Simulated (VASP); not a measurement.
# VCuAgO4 (Pnma) in VASP: single point with LDA+U

Aim: the single point of VCuAgO4 with LDA+U.

Program: VASP 6.6.1. These are calculated values, not measurements. Logs are shortened: lines on timing, memory, paths and dates and some standing lists are left out, and cuts for length are marked.

### 1 The structure

Symmetry: Pnma, No. 62, orthorhombic system. The conventional cell has a = 9.287 Å, b = 6.928 Å, c = 5.442 Å, α = 90.00°, β = 90.00°, γ = 90.00°. Around Ag (site symmetry m) lie 4 O at 2.32 to 2.52 Å. Cu (site symmetry -1) is surrounded by 4 O at 1.93 to 2.06 Å. Around V (site symmetry m) lie 4 O at 1.71 to 1.86 Å. Around O (site symmetry 1) lie 1 V at 1.75 Å and 1 Cu at 1.93 Å. O (site symmetry m) has 1 V at 1.71 Å as nearest neighbours. O (site symmetry m) is surrounded by 1 V at 1.86 Å and 2 Cu at 2.06 Å.

The cell is a database's computed one.

### 2 Single point, LDA+U, collinear spin, typed start

Contents of INCAR:

```
PREC = Accurate ; ENCUT = 520
EDIFF = 1E-7 ; ISMEAR = -1
SIGMA = 0.01 ; LREAL = Auto
LASPH = True ; NELM = 150
ALGO = Normal ; ISIF = 2
LWAVE = False ; LCHARG = True
ISPIN = 2 ; MAGMOM = 0 0 0 0 1 1 1 1 0 0 0 0 0 0 0 0 0 0 0 0 0 0 0 0 0 0 0 0
LORBIT = 11 ; LMAXMIX = 4
LDAU = True ; LDAUTYPE = 2
LDAUL = -1 2 -1 -1 ; LDAUU = 0 5 0 0
LDAUJ = 0 0 0 0 ; LDAUPRINT = 1
GGA = CA ; LVHAR = True
NBANDS = 142 ; KPAR = 4
```

Contents of KPOINTS:

```
Automatic mesh
0
Gamma
  2 3 3
```

Contents of POSCAR:

```
VCuAgO4
1.0
    9.2871870000      0.0000000000      0.0000000000
    0.0000000000      6.9278610000      0.0000000000
    0.0000000000      0.0000000000      5.4423540000
Ag Cu V O
4 4 4 16
Direct
    0.3617110000      0.7500000000      0.0269980000
    0.1382890000      0.2500000000      0.5269980000
    0.6382890000      0.2500000000      0.9730020000
    0.8617110000      0.7500000000      0.4730020000
    0.0000000000      0.5000000000      0.0000000000
    0.5000000000      0.5000000000      0.5000000000
    0.0000000000      0.0000000000      0.0000000000
    0.5000000000      0.0000000000      0.5000000000
    0.1901990000      0.7500000000      0.5693770000
    0.3098010000      0.2500000000      0.0693770000
    0.8098010000      0.2500000000      0.4306230000
    0.6901990000      0.7500000000      0.9306230000
    0.8751450000      0.0459020000      0.2765240000
    0.6248550000      0.9540980000      0.7765240000
    0.1248550000      0.5459020000      0.7234760000
    0.3751450000      0.4540980000      0.2234760000
    0.1248550000      0.9540980000      0.7234760000
    0.3751450000      0.0459020000      0.2234760000
    0.8751450000      0.4540980000      0.2765240000
    0.6248550000      0.5459020000      0.7765240000
    0.3691730000      0.2500000000      0.7719030000
    0.1308270000      0.7500000000      0.2719030000
    0.6308270000      0.7500000000      0.2280970000
    0.8691730000      0.2500000000      0.7280970000
    0.3897960000      0.7500000000      0.5826210000
    0.1102040000      0.2500000000      0.0826210000
    0.6102040000      0.2500000000      0.4173790000
    0.8897960000      0.7500000000      0.9173790000
```

Potentials or basis: VASP PAW LDA potentials, release 64 (Ag, Cu, V_sv, O).

On the command line:

```
$ cat potpaw_LDA.64/Ag/POTCAR potpaw_LDA.64/Cu/POTCAR potpaw_LDA.64/V_sv/POTCAR potpaw_LDA.64/O/POTCAR > POTCAR
$ mpirun -np 4 vasp_std > vasp.out
```

OUTCAR:

```text
PREC = Accurate
   ENCUT = 520
   EDIFF = 1E-7
   ISMEAR = -1
   LREAL = Auto
   LASPH = True
   NELM = 150
   ISIF = 2
   ISPIN = 2
   LORBIT = 11
   GGA = CA

 ion  position               nearest neighbor table
   1  0.362  0.750  0.027-  16 2.32  18 2.32  25 2.43  22 2.52  23 2.73   9 2.96  12 3.10
   2  0.138  0.250  0.527-  15 2.32  17 2.32  26 2.43  21 2.52  24 2.73  10 2.96  11 3.10
   3  0.638  0.250  0.973-  14 2.32  20 2.32  27 2.43  24 2.52  21 2.73  11 2.96  10 3.10
   4  0.862  0.750  0.473-  13 2.32  19 2.32  28 2.43  23 2.52  22 2.73  12 2.96   9 3.10
   5  0.000  0.500  0.000-  15 1.93  19 1.93  26 2.06  28 2.06
   6  0.500  0.500  0.500-  16 1.93  20 1.93  25 2.06  27 2.06
   7  0.000  0.000  0.000-  13 1.93  17 1.93  26 2.06  28 2.06
   8  0.500  0.000  0.500-  14 1.93  18 1.93  25 2.06  27 2.06
   9  0.190  0.750  0.569-  22 1.71  17 1.75  15 1.75  25 1.86   1 2.96   4 3.10
  10  0.310  0.250  0.069-  21 1.71  18 1.75  16 1.75  26 1.86   2 2.96   3 3.10
  11  0.810  0.250  0.431-  24 1.71  19 1.75  13 1.75  27 1.86   3 2.96   2 3.10
  12  0.690  0.750  0.931-  23 1.71  20 1.75  14 1.75  28 1.86   4 2.96   1 3.10
  13  0.875  0.046  0.277-  11 1.75   7 1.93   4 2.32
  14  0.625  0.954  0.777-  12 1.75   8 1.93   3 2.32
  15  0.125  0.546  0.723-   9 1.75   5 1.93   2 2.32
  16  0.375  0.454  0.223-  10 1.75   6 1.93   1 2.32
  17  0.125  0.954  0.723-   9 1.75   7 1.93   2 2.32
  18  0.375  0.046  0.223-  10 1.75   8 1.93   1 2.32
  19  0.875  0.454  0.277-  11 1.75   5 1.93   4 2.32
  20  0.625  0.546  0.777-  12 1.75   6 1.93   3 2.32
  21  0.369  0.250  0.772-  10 1.71   2 2.52   3 2.73
  22  0.131  0.750  0.272-   9 1.71   1 2.52   4 2.73
  23  0.631  0.750  0.228-  12 1.71   4 2.52   1 2.73
  24  0.869  0.250  0.728-  11 1.71   3 2.52   2 2.73
  25  0.390  0.750  0.583-   9 1.86   8 2.06   6 2.06   1 2.43
  26  0.110  0.250  0.083-  10 1.86   7 2.06   5 2.06   2 2.43
  27  0.610  0.250  0.417-  11 1.86   8 2.06   6 2.06   3 2.43
  28  0.890  0.750  0.917-  12 1.86   7 2.06   5 2.06   4 2.43

  LATTYP: Found a simple orthorhombic cell.
 ALAT       =     5.4423540000
 B/A-ratio  =     1.2729530273
 C/A-ratio  =     1.7064650701

  Lattice vectors:

 A1 = (   0.0000000000,   0.0000000000,  -5.4423540000)
 A2 = (   0.0000000000,   6.9278610000,   0.0000000000)
 A3 = (   9.2871870000,   0.0000000000,   0.0000000000)

Analysis of symmetry for initial positions (statically):
=====================================================================
 Subroutine PRICEL returns:
 Original cell was already a primitive cell.

 Routine SETGRP: Setting up the symmetry group for a
 simple orthorhombic supercell.

 Subroutine GETGRP returns: Found  8 space group operations
 (whereof  2 operations were pure point group operations)
 out of a pool of  8 trial point group operations.

The static configuration has the point symmetry S_2 .
[... 347 lines left out ...]

  energy without entropy =     -195.07880137  energy(sigma->0) =     -195.07880137

 E-fermi :   3.3783     XC(G=0): -11.4112

 val. band max:        3.1475588450   @ k =   0.0000   0.3333   0.0000
 cond. band min:       3.6274935105   @ k =   0.0000   0.0000   0.0000
 fundamental gap:      0.4799346655
 Fermi energy:         3.3783405631

 spin component 1

 k-point     1 :       0.0000    0.0000    0.0000
  band No.  band energies     occupation
      1     -60.6940      1.00000
      2     -60.6940      1.00000
      3     -60.6940      1.00000
      4     -60.6940      1.00000
      5     -35.1068      1.00000
      6     -35.1066      1.00000
[... 1053 lines left out ...]
    129       6.4956      0.00000
    130       6.4956      0.00000
 Fermi energy:         3.3783405631

 spin component 2

 k-point     1 :       0.0000    0.0000    0.0000
  band No.  band energies     occupation
      1     -60.6646      1.00000
      2     -60.6646      1.00000
      3     -60.6645      1.00000
      4     -60.6645      1.00000
      5     -35.0626      1.00000
      6     -35.0624      1.00000
[... 1053 lines left out ...]
    129       6.5712      0.00000
    130       6.5712      0.00000
 [bands above 130 left out]

------------------------ aborting loop because EDIFF is reached ----------------------------------------

  FORCE on cell =-STRESS in cart. coord.  units (eV):
  Direction    XX          YY          ZZ          XY          YZ          ZX
  --------------------------------------------------------------------------------------
  -------------------------------------------------------------------------------------
  Total      -27.3494143    -33.1649792    -30.6216498      0.0000000     -0.0000000      0.0000000
  in kB     -125.1377868   -151.7470192   -140.1099651      0.0000000     -0.0000000      0.0000000
  external PRESSURE =    -138.9982570 kB  Pullay stress =       0.0000000 kB

 VOLUME and BASIS-vectors are now :
 -----------------------------------------------------------------------------
  energy-cutoff  :      520.00
  volume of cell :      350.16
      direct lattice vectors                 reciprocal lattice vectors
     9.287187000  0.000000000  0.000000000     0.107675230  0.000000000  0.000000000
     0.000000000  6.927861000  0.000000000     0.000000000  0.144344697  0.000000000
     0.000000000  0.000000000  5.442354000     0.000000000  0.000000000  0.183744020

 POSITION                                       TOTAL-FORCE (eV/Angst)
 -----------------------------------------------------------------------------------
      3.35928      5.19590      0.14693         0.010983     -0.000000      0.107529
      1.28432      1.73197      2.86811        -0.010983      0.000000      0.107529
      5.92791      1.73197      5.29542        -0.010983      0.000000     -0.107529
      8.00287      5.19590      2.57424         0.010983     -0.000000     -0.107529
      0.00000      3.46393      0.00000        -0.000000     -0.000000     -0.000000
      4.64359      3.46393      2.72118        -0.000000     -0.000000     -0.000000
[... 20 lines left out ...]
      5.66708      1.73197      2.27152         0.856687     -0.000000     -0.117925
      8.26370      5.19590      4.99270        -0.856687      0.000000     -0.117925
 -----------------------------------------------------------------------------------
    total drift:                                0.000000      0.000000      0.000000

  FREE ENERGIE OF THE ION-ELECTRON SYSTEM (eV)
  ---------------------------------------------------
  free  energy   TOTEN  =      -195.0788013668 eV

  energy  without entropy=     -195.0788013668  energy(sigma->0) =     -195.07880137

 total charge

# of ion       s       p       d       tot
------------------------------------------
    1        0.211   0.170   9.316   9.697
    2        0.211   0.170   9.316   9.697
    3        0.211   0.170   9.316   9.697
    4        0.211   0.170   9.316   9.697
    5        0.324   0.339   9.132   9.795
    6        0.324   0.339   9.132   9.795
[... 20 lines left out ...]
   27        1.555   3.372   0.000   4.927
   28        1.555   3.372   0.000   4.927
--------------------------------------------------
tot         36.650  81.546  86.530 204.726

 magnetization (x)

# of ion       s       p       d       tot
------------------------------------------
    1       -0.000  -0.000   0.019   0.018
    2       -0.000  -0.000   0.019   0.018
    3       -0.000  -0.000   0.019   0.018
    4       -0.000  -0.000   0.019   0.018
    5       -0.001   0.001   0.655   0.656
    6       -0.001   0.001   0.655   0.656
[... 20 lines left out ...]
   27        0.008   0.112   0.000   0.120
   28        0.008   0.112   0.000   0.120
--------------------------------------------------
tot          0.080   0.968   2.816   3.864
```

OSZICAR:

```text
N       E                     dE             d eps       ncg     rms          rms(c)
DAV:   1     0.365219649859E+04    0.36522E+04   -0.11427E+05  4690   0.203E+03
DAV:   2     0.519074064432E+03   -0.31331E+04   -0.29622E+04  4744   0.605E+02
[... 18 lines left out ...]
DAV:  21    -0.195078800382E+03    0.88528E-06   -0.31001E-05  6880   0.453E-02    0.259E-02
DAV:  22    -0.195078798488E+03    0.18935E-05   -0.17880E-05  7082   0.246E-02    0.101E-02
DAV:  23    -0.195078802127E+03   -0.36393E-05   -0.71997E-06  7352   0.217E-02    0.120E-02
DAV:  24    -0.195078801248E+03    0.87930E-06   -0.34969E-06  6720   0.107E-02    0.541E-03
DAV:  25    -0.195078801268E+03   -0.20336E-07   -0.20227E-06  6568   0.870E-03    0.221E-03
DAV:  26    -0.195078801367E+03   -0.98396E-07   -0.24901E-07  3736   0.540E-03
   1 F= -.19507880E+03 E0= -.19507880E+03  d E =-.535311E-11  mag=     4.0000
```

stdout:

```text
POSCAR found type information on POSCAR AgCuV O
 POSCAR found :  4 types and      28 ions
 scaLAPACK will be used
 LDA part: xc-table for (Slater(with rela. corr.)+CA(PZ))
 , standard interpolation
 POSCAR, INCAR and KPOINTS ok, starting setup
 FFT: planning ... GRIDC
 FFT: planning ... GRID_SOFT
 FFT: planning ... GRID
 WAVECAR not read
 entering main loop
```

It took 17 min on 4 MPI ranks of Intel Xeon Platinum 8375C at 2.90GHz (Ice Lake), shared host; peak memory 0.71 GiB.

Results:

- Free energy: -195.0788 eV
- Pressure: -13.9 GPa
- Largest force: 1.031 eV/Å
- Band gap on the k mesh: 0.48 eV, indirect (least direct gap 0.49 eV)
- Net moment: 4.00 μB per cell
- Site moments: Ag +0.02; Cu +0.66; V +0.04; O +0.06, +0.01, +0.12 μB
- Valence electrons inside the program's atomic spheres: Ag 9.70; Cu 9.79; V 11.94; O 4.95, 4.92, 4.93

Forces on the atoms (eV/Å):
```
Ag   0.011  0.000  0.108
Ag  -0.011  0.000  0.108
Ag  -0.011  0.000 -0.108
Ag   0.011  0.000 -0.108
Cu   0.000  0.000  0.000
Cu   0.000  0.000  0.000
Cu   0.000  0.000  0.000
Cu   0.000  0.000  0.000
V   -0.011  0.000 -0.110
V    0.011  0.000 -0.110
V    0.011  0.000  0.110
V   -0.011  0.000  0.110
O   -0.127  0.662  0.337
O    0.127 -0.662  0.337
O    0.127  0.662 -0.337
O   -0.127 -0.662 -0.337
O    0.127 -0.662 -0.337
O   -0.127  0.662 -0.337
O   -0.127 -0.662  0.337
O    0.127  0.662  0.337
O   -0.325  0.000  0.978
O    0.325  0.000  0.978
O    0.325  0.000 -0.978
O   -0.325  0.000 -0.978
O   -0.857  0.000  0.118
O    0.857  0.000  0.118
O    0.857  0.000 -0.118
O   -0.857  0.000 -0.118
```

Eigenvalues of the final occupation matrices:
| site | spin | trace | eigenvalues |
| --- | --- | --- | --- |
| site 5 d | 1 | 4.90 | 0.97 0.97 0.97 0.98 1.01 |
| site 5 d | 2 | 4.25 | 0.37 0.97 0.97 0.97 0.97 |
| site 6 d | 1 | 4.90 | 0.97 0.97 0.97 0.98 1.01 |
| site 6 d | 2 | 4.25 | 0.37 0.97 0.97 0.97 0.97 |
| site 7 d | 1 | 4.90 | 0.97 0.97 0.97 0.98 1.01 |
| site 7 d | 2 | 4.25 | 0.37 0.97 0.97 0.97 0.97 |
| site 8 d | 1 | 4.90 | 0.97 0.97 0.97 0.98 1.01 |
| site 8 d | 2 | 4.25 | 0.37 0.97 0.97 0.97 0.97 |

Caveat: an odd mesh through Γ misses points on the zone boundary, where band edges often lie; forces of over 1 eV/Å show positions far from the minimum, so gaps and moduli don't describe the material at rest.
